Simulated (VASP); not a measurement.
# NiPt (P4/mmm) in VASP: a series of runs

Aim: see how the results for NiPt move with the level of theory and the settings. Levels: LDA, r2SCAN. Tasks: single point.

All numbers are computed with VASP 6.6.1; they aren't measurements. Logs are shortened: lines on timing, memory, paths and dates and some standing lists are left out, and cuts for length are marked.

## Step 1: The cell of the first run

The structure is tetragonal, space group P4/mmm (No. 123). Conventional cell: a = 2.710 Å, b = 2.710 Å, c = 3.578 Å, α = 90.00°, β = 90.00°, γ = 90.00°. Within 3.6 Å of Ni (site symmetry 4/mmm) lie 8 Pt at 2.62 Å and 6 Ni at 2.71 to 3.58 Å. Within 3.6 Å of Pt (site symmetry 4/mmm) lie 8 Ni at 2.62 Å and 6 Pt at 2.71 to 3.58 Å.

## Step 2: Single point, LDA, collinear spin, ferrimagnetic start

The input, INCAR:

```
SYSTEM = NiPt
  PREC = Accurate
  ENCUT = 600
  EDIFF = 1E-6
  ISMEAR = -1
  SIGMA = 0.1
  LREAL = .False.
  LASPH = .True.
  NELM = 200
  ALGO = Normal
  ISIF = 2
  LWAVE = .False.
  LCHARG = .True.
  ISPIN = 2
  MAGMOM = 1.5 -0.6
  LORBIT = 11
  LMAXMIX = 4
  LELF = .True.
  LVHAR = .True.
  NBANDS = 21
  GGA_COMPAT = .False.
```

The input, KPOINTS:

```
Automatic mesh
0
Gamma
  11 11 8
  0 0 0
```

The input, POSCAR:

```
NiPt
1.0
    2.7099397941      0.0000000000      0.0000000000
    0.0000000000      2.7099397941      0.0000000000
    0.0000000000      0.0000000000      3.5783200000
Ni Pt
1 1
Direct
    0.5000000000      0.5000000000      0.5000000000
    0.0000000000      0.0000000000      0.0000000000
```

Potentials or basis: VASP PAW LDA potentials, release 64 (Ni, Pt).

On the command line:

```sh
$ cat potpaw_LDA.64/Ni/POTCAR potpaw_LDA.64/Pt/POTCAR > POTCAR
$ mpirun -np 1 vasp_std > vasp.out
```

OUTCAR:

```text
SYSTEM = NiPt
   PREC = Accurate
   ENCUT = 600
   EDIFF = 1E-6
   ISMEAR = -1
   LREAL = .False.
   LASPH = .True.
   NELM = 200
   ISIF = 2
   ISPIN = 2
   LORBIT = 11

 ion  position               nearest neighbor table
   1  0.500  0.500  0.500-   2 2.62   2 2.62   2 2.62   2 2.62   2 2.62   2 2.62   2 2.62   2 2.62

   2  0.000  0.000  0.000-   1 2.62   1 2.62   1 2.62   1 2.62   1 2.62   1 2.62   1 2.62   1 2.62

  LATTYP: Found a simple tetragonal cell.
 ALAT       =     2.7099397941
 C/A-ratio  =     1.3204426193

  Lattice vectors:

 A1 = (   2.7099397941,   0.0000000000,   0.0000000000)
 A2 = (   0.0000000000,   2.7099397941,   0.0000000000)
 A3 = (   0.0000000000,   0.0000000000,   3.5783200000)

Analysis of symmetry for initial positions (statically):
=====================================================================
 Subroutine PRICEL returns:
 Original cell was already a primitive cell.

 Routine SETGRP: Setting up the symmetry group for a
 simple tetragonal supercell.

 Subroutine GETGRP returns: Found 16 space group operations
 (whereof 16 operations were pure point group operations)
 out of a pool of 16 trial point group operations.

The static configuration has the point symmetry D_4h.

Analysis of symmetry for dynamics (positions and initial velocities):
=====================================================================
 Subroutine PRICEL returns:
 Original cell was already a primitive cell.

 Routine SETGRP: Setting up the symmetry group for a
 simple tetragonal supercell.

 Subroutine GETGRP returns: Found 16 space group operations
 (whereof 16 operations were pure point group operations)
 out of a pool of 16 trial point group operations.

The dynamic configuration has the point symmetry D_4h.

Analysis of structural, dynamic, and magnetic symmetry:
=====================================================================
 Subroutine PRICEL returns:
 Original cell was already a primitive cell.

 Routine SETGRP: Setting up the symmetry group for a
 simple tetragonal supercell.

 Subroutine GETGRP returns: Found 16 space group operations
 (whereof 16 operations were pure point group operations)
 out of a pool of 16 trial point group operations.

The overall configuration has the point symmetry D_4h.

 Subroutine INISYM returns: Found 16 space group operations
 (whereof 16 operations are pure point group operations),
 and found     1 'primitive' translations

----------------------------------------------------------------------------------------

                                     Primitive cell

  volume of cell :      26.2784

  direct lattice vectors                    reciprocal lattice vectors
     2.709939794  0.000000000  0.000000000     0.369011888  0.000000000  0.000000000
     0.000000000  2.709939794  0.000000000     0.000000000  0.369011888  0.000000000
     0.000000000  0.000000000  3.578320000     0.000000000  0.000000000  0.279460753

  length of vectors
     2.709939794  2.709939794  3.578320000     0.369011888  0.369011888  0.279460753

  position of ions in fractional coordinates (direct lattice)
     0.500000000  0.500000000  0.500000000
     0.000000000  0.000000000  0.000000000

  ion indices of the primitive-cell ions
   primitive index   ion index
                 1           1
                 2           2

----------------------------------------------------------------------------------------

 KPOINTS: Automatic mesh

Automatic generation of k-mesh.
 Grid dimensions read from file:
 generate k-points for:   11   11    8

 Generating k-lattice:

  Cartesian coordinates                     Fractional coordinates (reciprocal lattice)
     0.033546535  0.000000000  0.000000000     0.090909091  0.000000000  0.000000000
     0.000000000  0.033546535  0.000000000     0.000000000  0.090909091  0.000000000
     0.000000000  0.000000000  0.034932594     0.000000000  0.000000000  0.125000000

  Length of vectors
     0.033546535  0.033546535  0.034932594

  Shift w.r.t. Gamma in fractional coordinates (k-lattice)
     0.000000000  0.000000000  0.000000000

 Subroutine IBZKPT returns following result:
 ===========================================

 Found    105 irreducible k-points:

 Following reciprocal coordinates:
            Coordinates               Weight
  0.000000  0.000000  0.000000      1.000000
  0.090909  0.000000  0.000000      4.000000
  0.181818  0.000000  0.000000      4.000000
  0.272727  0.000000  0.000000      4.000000
  0.363636  0.000000  0.000000      4.000000
  0.454545  0.000000  0.000000      4.000000
[... 16 lines left out ...]
  0.090909  0.000000  0.125000      8.000000
  0.181818  0.000000  0.125000      8.000000
 [... further k-points ...]
   k-points           NKPTS =    105   k-points in BZ     NKDIM =    105   number of bands    NBANDS=     21
   number of dos      NEDOS =    301   number of ions     NIONS =      2
   total plane-waves  NPLWV =  17280
   dimension x,y,z NGX =    24 NGY =   24 NGZ =   30
   dimension x,y,z NGXF=    48 NGYF=   48 NGZF=   60
   ions per type =               1   1
   NGX,Y,Z   is equivalent  to a cutoff of  14.72, 14.72, 13.94 a.u.
   NGXF,Y,Z  is equivalent  to a cutoff of  29.45, 29.45, 27.88 a.u.
 SYSTEM =  NiPt
   PREC   = accura    normal or accurate (medium, high low for compatibility)
   ISTART =      0    job   : 0-new  1-cont  2-samecut
   ICHARG =      2    charge: 1-file 2-atom 10-const
   ISPIN  =      2    spin polarized calculation?
   LNONCOLLINEAR =      F non collinear calculations
   LSORBIT =      F    spin-orbit coupling
   LASPH  =      T    aspherical Exc in radial PAW
   ENCUT  =  600.0 eV  44.10 Ry    6.64 a.u.   5.41  5.41  7.15*2*pi/ulx,y,z
   NELM   =    200;   NELMIN=  2; NELMDL= -5     # of ELM steps
   EDIFF  = 0.1E-05   stopping-criterion for ELM
   LREAL  =      F    real-space projection
   EDIFFG = 0.1E-04   stopping-criterion for IOM
   NSW    =      0    number of steps for IOM
   IBRION =     -1    ionic relax: 0-MD 1-quasi-New 2-CG
   NFREE  =      0    steps in history (QN), initial steepest desc. (CG)
   ISIF   =      2    stress and relaxation
   ISYM   =      2    0-nonsym 1-usesym 2-fastsym
   POTIM  = 0.5000    time-step for ionic-motion
   TEBEG  =    0.0;   TEEND  =   0.0 temperature during run
   PSTRESS=    0.0 pullay stress
   NELECT =      20.0000    total number of electrons
   NUPDOWN=      -1.0000    fix difference up-down
   EMIN   =  10.00;   EMAX   =-10.00  energy-range for DOS
   EFERMI =   0.00;   METHOD = LEGACY
   ISMEAR =    -1;   SIGMA  =   0.10  broadening in eV -4-tet -1-fermi 0-gaus
   EFERMI_NEDOS =   21; number of points for ismear=-14 and -15
   IALGO  =     38    algorithm
   IMIX   =      4    mixing-type and parameters
     AMIX     =   0.40;   BMIX     =  1.00
     AMIX_MAG =   1.60;   BMIX_MAG =  1.00
  volume/ion in A,a.u.               =      13.14        88.67
  Fermi-wavevector in a.u.,A,eV,Ry     =   1.494693  2.824560 30.396875  2.234107
  Thomas-Fermi vector in A             =   2.606933
   LORBIT       =     11    0 simple, 1 ext, 2 COOP (PROOUT), +10 PAW based schemes
   GGA     = CA    functional components
   LHFCALC =     F    Hartree Fock is set to
   AEXX    =    0.0000 exact exchange contribution
   IVDW    =     0    specifies the selected vdW correction
   LEPSILON=     F    determine dielectric tensor
   LRPA    =     F    only Hartree local field effects (RPA)
 spin polarized calculation
  energy-cutoff  :      600.00
  volume of cell :       26.28
 maximum number of plane-waves:       906
 NGX is ok and might be reduce to    24
   NGX = 11   NGY = 11   NGZ = 15

 number of electron      20.0000008 magnetization       0.3091742

 Free energy of the ion-electron system (eV)
  ---------------------------------------------------
  ext. energy  EPLUGINS =         0.00000000
  ---------------------------------------------------
  free energy    TOTEN  =       -14.25430831 eV

  energy without entropy =      -14.13145180  energy(sigma->0) =      -14.19288006

 E-fermi :  10.0250     XC(G=0): -13.5767

 val. band max:       10.0249533139   @ k =   0.2727   0.2727   0.1250
 cond. band min:      10.0307687088   @ k =   0.2727   0.0000   0.3750
 fundamental gap:      0.0058153949
 Fermi energy:        10.0250056991

 spin component 1

 k-point     1 :       0.0000    0.0000    0.0000
  band No.  band energies     occupation
      1       0.3981      1.00000
      2       4.0047      1.00000
      3       4.0866      1.00000
      4       7.1374      1.00000
      5       7.1374      1.00000
      6       8.0974      1.00000
[... 13 lines left out ...]
     20      32.2102      0.00000
     21      34.1036      0.00000
[... 529 lines left out ...]
 k-point    24 :       0.1818    0.0000    0.1250
  band No.  band energies     occupation
      1       1.4184      1.00000
      2       4.3928      1.00000
      3       4.8394      1.00000
      4       6.6846      1.00000
      5       7.3658      1.00000
      6       8.1911      1.00000
[... 13 lines left out ...]
     20      34.3933      0.00000
     21      34.5129      0.00000

 [... further k-points ...]

 spin component 2

 k-point     1 :       0.0000    0.0000    0.0000
  band No.  band energies     occupation
      1       0.4159      1.00000
      2       4.0563      1.00000
      3       4.1377      1.00000
      4       7.2629      1.00000
      5       7.2629      1.00000
      6       8.2640      1.00000
[... 13 lines left out ...]
     20      32.2238      0.00000
     21      34.1218      0.00000
[... 529 lines left out ...]
 k-point    24 :       0.1818    0.0000    0.1250
  band No.  band energies     occupation
      1       1.4370      1.00000
      2       4.4432      1.00000
      3       4.8922      1.00000
      4       6.7698      1.00000
      5       7.4909      1.00000
      6       8.3571      1.00000
[... 13 lines left out ...]
     20      34.4201      0.00000
     21      34.5456      0.00000

 [... further k-points ...]

------------------------ aborting loop because EDIFF is reached ----------------------------------------

  FORCE on cell =-STRESS in cart. coord.  units (eV):
  Direction    XX          YY          ZZ          XY          YZ          ZX
  --------------------------------------------------------------------------------------
  -------------------------------------------------------------------------------------
  Total       -2.0770456     -2.0770456     -1.9322201      0.0000000      0.0000000     -0.0000000
  in kB     -126.6362820   -126.6362820   -117.8063553      0.0000000      0.0000000     -0.0000000
  external PRESSURE =    -123.6929731 kB  Pullay stress =       0.0000000 kB

 VOLUME and BASIS-vectors are now :
 -----------------------------------------------------------------------------
  energy-cutoff  :      600.00
  volume of cell :       26.28
      direct lattice vectors                 reciprocal lattice vectors
     2.709939794  0.000000000  0.000000000     0.369011888  0.000000000  0.000000000
     0.000000000  2.709939794  0.000000000     0.000000000  0.369011888  0.000000000
     0.000000000  0.000000000  3.578320000     0.000000000  0.000000000  0.279460753

 POSITION                                       TOTAL-FORCE (eV/Angst)
 -----------------------------------------------------------------------------------
      1.35497      1.35497      1.78916         0.000000      0.000000      0.000000
      0.00000      0.00000      0.00000         0.000000      0.000000      0.000000
 -----------------------------------------------------------------------------------
    total drift:                                0.000000      0.000000     -0.000000

  FREE ENERGIE OF THE ION-ELECTRON SYSTEM (eV)
  ---------------------------------------------------
  free  energy   TOTEN  =       -14.2543083098 eV

  energy  without entropy=      -14.1314518030  energy(sigma->0) =      -14.19288006

 total charge

# of ion       s       p       d       tot
------------------------------------------
    1        0.439   0.462   8.342   9.244
    2        0.701   0.633   8.035   9.369
--------------------------------------------------
tot          1.140   1.096  16.378  18.613

 magnetization (x)

# of ion       s       p       d       tot
------------------------------------------
    1       -0.001  -0.002   0.221   0.219
    2       -0.001  -0.005   0.097   0.090
--------------------------------------------------
tot         -0.002  -0.007   0.318   0.309
```

Run time: 2.1 min. Hardware: 1 thread of Intel Xeon 8481C, shared host; peak memory 0.23 GiB.

What came out:

| Item | Value |
| --- | --- |
| Free energy | -14.2543 eV |
| Pressure | -12.4 GPa |
| Net moment | 0.31 μB per cell |
| Site moments | Ni +0.22; Pt +0.09 μB |
| Valence electrons inside the program's atomic spheres | Ni 9.24; Pt 9.37 |

Caveat: the cell stands under tension; spin-orbit coupling is left out, which moves the levels of the heavy elements.

## Step 3: Single point, LDA, collinear spin, ferromagnetic start

The input, INCAR:

```
SYSTEM = NiPt
PREC = Accurate
ENCUT = 520
EDIFF = 1E-6
ISMEAR = -1
SIGMA = 0.1
LREAL = .False.
LASPH = .True.
NELM = 150
ALGO = Normal
ISIF = 2
LWAVE = .False.
LCHARG = .False.
ISPIN = 2
MAGMOM = 1.5 0.6
LORBIT = 11
LMAXMIX = 4
NBANDS = 21
```

The input, KPOINTS:

```
regular mesh
0
Gamma
  11 11 8
  0 0 0
```

POSCAR is that of step 2.

Potentials or basis: VASP PAW LDA potentials, release 64 (Ni, Pt).

On the command line:

```sh
$ cat potpaw_LDA.64/Ni/POTCAR potpaw_LDA.64/Pt/POTCAR > POTCAR
$ mpirun -np 1 vasp_std > vasp.out
```

It took 3.7 min on 1 thread of Oxide Virtual Turin-like, shared host; peak memory 0.17 GiB.

It converged, with:

```yaml
Free_energy: -14.2545 eV
Pressure: -12.4 GPa
Net_moment: 0.31 μB per cell
Site_moments: Ni +0.22; Pt +0.09 μB
Valence_electrons_inside_the_program's_atomic_spheres: Ni 9.24; Pt 9.37
```

Stress tensor (GPa, compression positive):
```
-12.73   0.00   0.00
  0.00 -12.73   0.00
  0.00   0.00 -11.83
```

Levels at points of the mesh, in eV from the Fermi level:
Spin up:
```
           k point  band 6  band 7  band 8  band 9  band 10  band 11  band 12  band 13  band 14  band 15
(0.00, 0.00, 0.00)   -1.93   -1.42   -0.84   -0.01     0.19     0.19     3.07    10.95    11.71    11.71
(0.00, 0.00, 0.50)   -2.01   -2.01   -1.44   -1.44    -1.42    -0.88    -0.61    15.92    16.47    16.71
```
Spin down:
| k point | band 7 | band 8 | band 9 | band 10 | band 11 | band 12 | band 13 | band 14 |
| --- | --- | --- | --- | --- | --- | --- | --- | --- |
| (0.00, 0.00, 0.00) | -1.28 | -0.69 | 0.12 | 0.36 | 0.36 | 3.10 | 11.00 | 11.73 |
| (0.00, 0.00, 0.50) | -1.95 | -1.26 | -1.21 | -1.21 | -0.66 | -0.55 | 15.97 | 16.50 |

Caveat: the cell stands under tension; spin-orbit coupling is left out, which moves the levels of the heavy elements.

[end of part 1 of 2]
